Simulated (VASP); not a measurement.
# C: convergence, energy and pressure at two fixed cells

C, R-3m (no. 166), 2 atoms in the cell. Rev-vdW-DF2; PAW potentials C (PBE set). VASP 6.6.1.

Wanted: energy difference within 1 meV/atom; pressure within 0.1 GPa; forces within 0.005 eV/Å; gap on the mesh within 0.01 eV.

Second cell: the given cell, volume scaled by 1.03.

The series start from ENCUT (eV): 520; k mesh: 8 x 8 x 8; PREC and ADDGRID: Accurate; LASPH: yes; EDIFF (eV): 1e-7; ALGO and mixing: Normal; LREAL: no; GGA_COMPAT: no. Each series keeps the choices made before it, and each single choice may use up half of a tolerance. Times cover all steps of a run.

## ENCUT (eV)

| ENCUT (eV) | Energy difference (meV/atom) | Pressure (GPa) | Forces, largest deviation (eV/Å) | Gap on the mesh (eV) | Time (s) |
|---|---|---|---|---|---|
| 300 | -19.6 | -22.76 | 0.0833 | 3.625 | 5.6 |
| 350 | -17.3 | -10.11 | 0.0264 | 3.683 | 7.8 |
| 400 | -17.9 | -2.98 | 0.0052 | 3.655 | 8.6 |
| 450 | -18.8 | 0.75 | 0.0033 | 3.682 | 10 |
| 520 | -18.8 | 1.58 | 0.0040 | 3.680 | 13 |
| 600 | -18.6 | 0.91 | 0.0048 | 3.680 | 13 |
| 700 | -18.1 | 0.64 | 0.0028 | 3.682 | 20 |
| 800 | -18.1 | 0.87 | 0.0003 | 3.682 | 21 |
| 900 | -18.2 | 1.12 | 0.0001 | 3.682 | 31 |
| 1000 | -18.1 | 1.19 | 0.0002 | 3.682 | 31 |
| 1200 (reference) | -18.1 | 1.14 | 0.0000 | 3.682 | 35 |

Chosen: 900, the loosest value from which every tighter one stays within half of the tolerance.

## k mesh

| k mesh | Energy difference (meV/atom) | Pressure (GPa) | Forces, largest deviation (eV/Å) | Gap on the mesh (eV) | Time (s) |
|---|---|---|---|---|---|
| 4 x 4 x 4 | -20.2 | 2.19 | 0.0477 | 3.970 | 28 |
| 6 x 6 x 6 | -18.3 | 1.18 | 0.0049 | 3.702 | 29 |
| 8 x 8 x 8 | -18.2 | 1.12 | 0.0005 | 3.682 | 31 |
| 11 x 11 x 11 | -18.2 | 1.11 | 0.0000 | 3.679 | 36 |
| 14 x 14 x 14 (reference) | -18.2 | 1.11 | 0.0000 | 3.680 | 44 |

Chosen: 8 x 8 x 8.

## PREC and ADDGRID

| PREC and ADDGRID | Energy difference (meV/atom) | Pressure (GPa) | Forces, largest deviation (eV/Å) | Gap on the mesh (eV) | Time (s) |
|---|---|---|---|---|---|
| Low | -18.2 | 1.12 | 0.0002 | 3.682 | 5.0 |
| Normal | -18.2 | 1.12 | 0.0000 | 3.682 | 13 |
| Accurate | -18.2 | 1.12 | 0.0000 | 3.682 | 31 |
| Accurate, ADDGRID (reference) | -18.2 | 1.12 | 0.0000 | 3.682 | 34 |

Chosen: Low.

## LASPH

| LASPH | Energy difference (meV/atom) | Pressure (GPa) | Forces, largest deviation (eV/Å) | Gap on the mesh (eV) | Time (s) |
|---|---|---|---|---|---|
| no | -18.2 | 1.12 | 0.0004 | 3.682 | 4.6 |
| yes (reference) | -18.2 | 1.12 | 0.0000 | 3.682 | 5.0 |

Chosen: no.

## EDIFF (eV)

| EDIFF (eV) | Energy difference (meV/atom) | Pressure (GPa) | Forces, largest deviation (eV/Å) | Gap on the mesh (eV) | Time (s) |
|---|---|---|---|---|---|
| 0.0001 | -18.2 | 1.15 | 0.0002 | 3.681 | 4.0 |
| 1e-5 | -18.2 | 1.12 | 0.0000 | 3.682 | 4.5 |
| 1e-6 | -18.2 | 1.12 | 0.0000 | 3.682 | 4.5 |
| 1e-7 | -18.2 | 1.12 | 0.0000 | 3.682 | 4.6 |
| 1e-8 (reference) | -18.2 | 1.12 | 0.0000 | 3.682 | 5.2 |

Chosen: 0.0001.

## ALGO and mixing

| ALGO and mixing | Energy difference (meV/atom) | Pressure (GPa) | Forces, largest deviation (eV/Å) | Gap on the mesh (eV) | Time (s) |
|---|---|---|---|---|---|
| Normal | -18.2 | 1.15 | 0.0000 | 3.681 | 4.0 |
| Fast | -18.2 | 1.02 | 0.0000 | 3.680 | 4.0 |
| All | -18.2 | 1.11 | 0.0001 | 3.682 | 4.8 |
| Damped, TIME 0.4 | -18.2 | 1.32 | 0.0011 | 3.681 | 5.2 |

Chosen: Normal; no other choice that stays within half of the tolerance saves 30 % of the time.

These runs stop at the threshold chosen above (0.0001). Converged results don't depend on this setting, so the differences show how far that threshold leaves a run from self-consistency.

## LREAL

| LREAL | Energy difference (meV/atom) | Pressure (GPa) | Forces, largest deviation (eV/Å) | Gap on the mesh (eV) | Time (s) |
|---|---|---|---|---|---|
| no | -18.2 | 1.15 | 0.0000 | 3.681 | 4.0 |
| Auto | -19.6 | 1.82 | 0.0471 | 3.677 | 4.6 |

Chosen: no.

## GGA_COMPAT

| GGA_COMPAT | Energy difference (meV/atom) | Pressure (GPa) | Forces, largest deviation (eV/Å) | Gap on the mesh (eV) | Time (s) |
|---|---|---|---|---|---|
| no | -18.2 | 1.15 | 0.0000 | 3.681 | 4.0 |
| yes | -18.2 | 1.15 | 0.0000 | 3.681 | 4.0 |

Chosen: no.

## All choices together

| Input | Energy difference (meV/atom) | Pressure (GPa) | Forces, largest deviation (eV/Å) | Gap on the mesh (eV) | Time (s) |
|---|---|---|---|---|---|
| program defaults, coarse mesh (naive) | -18.9 | -2.92 | 0.0090 | 3.675 | 3.2 |
| chosen settings | -18.2 | 1.15 | 0.0007 | 3.681 | 4.0 |
| reference settings throughout | -18.1 | 1.14 | 0.0000 | 3.680 | 61 |

The tolerance is met.

Values of the reference run: Forces: 1.165, 1.165, 1.165, -1.165, -1.165, -1.165 eV/Å.

## The input

INCAR:
```
SYSTEM = C
PREC = Low
ENCUT = 900
EDIFF = 1E-4
ISMEAR = 0
SIGMA = 0.02
LREAL = .FALSE.
LASPH = .FALSE.
GGA_COMPAT = .FALSE.
ALGO = Normal
NELM = 150
ISIF = 2
LWAVE = .FALSE.
LCHARG = .FALSE.
GGA = MK
PARAM1 = 0.1234568
PARAM2 = 0.7114
ZAB_VDW = -1.8867
LUSE_VDW = .TRUE.
AGGAC = 0.0
NBANDS = 11
KPAR = 4
```

KPOINTS:
```
Automatic mesh
0
Gamma
  8 8 8
  0 0 0
```

POSCAR.step1:
```
C
1.0
    0.0000000000      1.8010282771      1.8010282771
    1.8010282771      0.0000000000      1.8010282771
    1.8010282771      1.8010282771      0.0000000000
C
2
Direct
    0.7500000000      0.7500000000      0.7500000000
    0.5000000000      0.5000000000      0.5000000000
```

POSCAR.step2:
```
C
1.0
    0.0000000000      1.7833700000      1.7833700000
    1.7833700000      0.0000000000      1.7833700000
    1.7833700000      1.7833700000      0.0000000000
C
2
Direct
    0.7500000000      0.7500000000      0.7500000000
    0.5080935300      0.5080935300      0.5080935300
```

Commands (each step's output is kept before the next begins):
```
cat potpaw_PBE.64/C/POTCAR > POTCAR
cp POSCAR.step1 POSCAR
mpirun -np 4 vasp_std > vasp.out
rm WAVECAR CHG
cp POSCAR.step2 POSCAR
mpirun -np 4 vasp_std > vasp.out
```

Limits: One atom is displaced by 0.05 Å on purpose; pressure, forces and gap belong to that cell (POSCAR.step2), and the energy difference is that of POSCAR.step1 less this one, displacement or strain included.

The chosen input took VASP 6.6.1 4.0 s on 4 cores (AMD EPYC 7R13 (Zen 3)), a shared host.

## An input that fails: LUSE_VDW

It runs to its end, but against the unchanged starting input it is off by 6.2 meV/atom in the energy difference, 5.80 GPa in the pressure, 0.0032 eV/Å in the forces, 0.170 eV in the gap on the mesh.

Changes against the starting input:
```
(all steps)
- LUSE_VDW = True
```
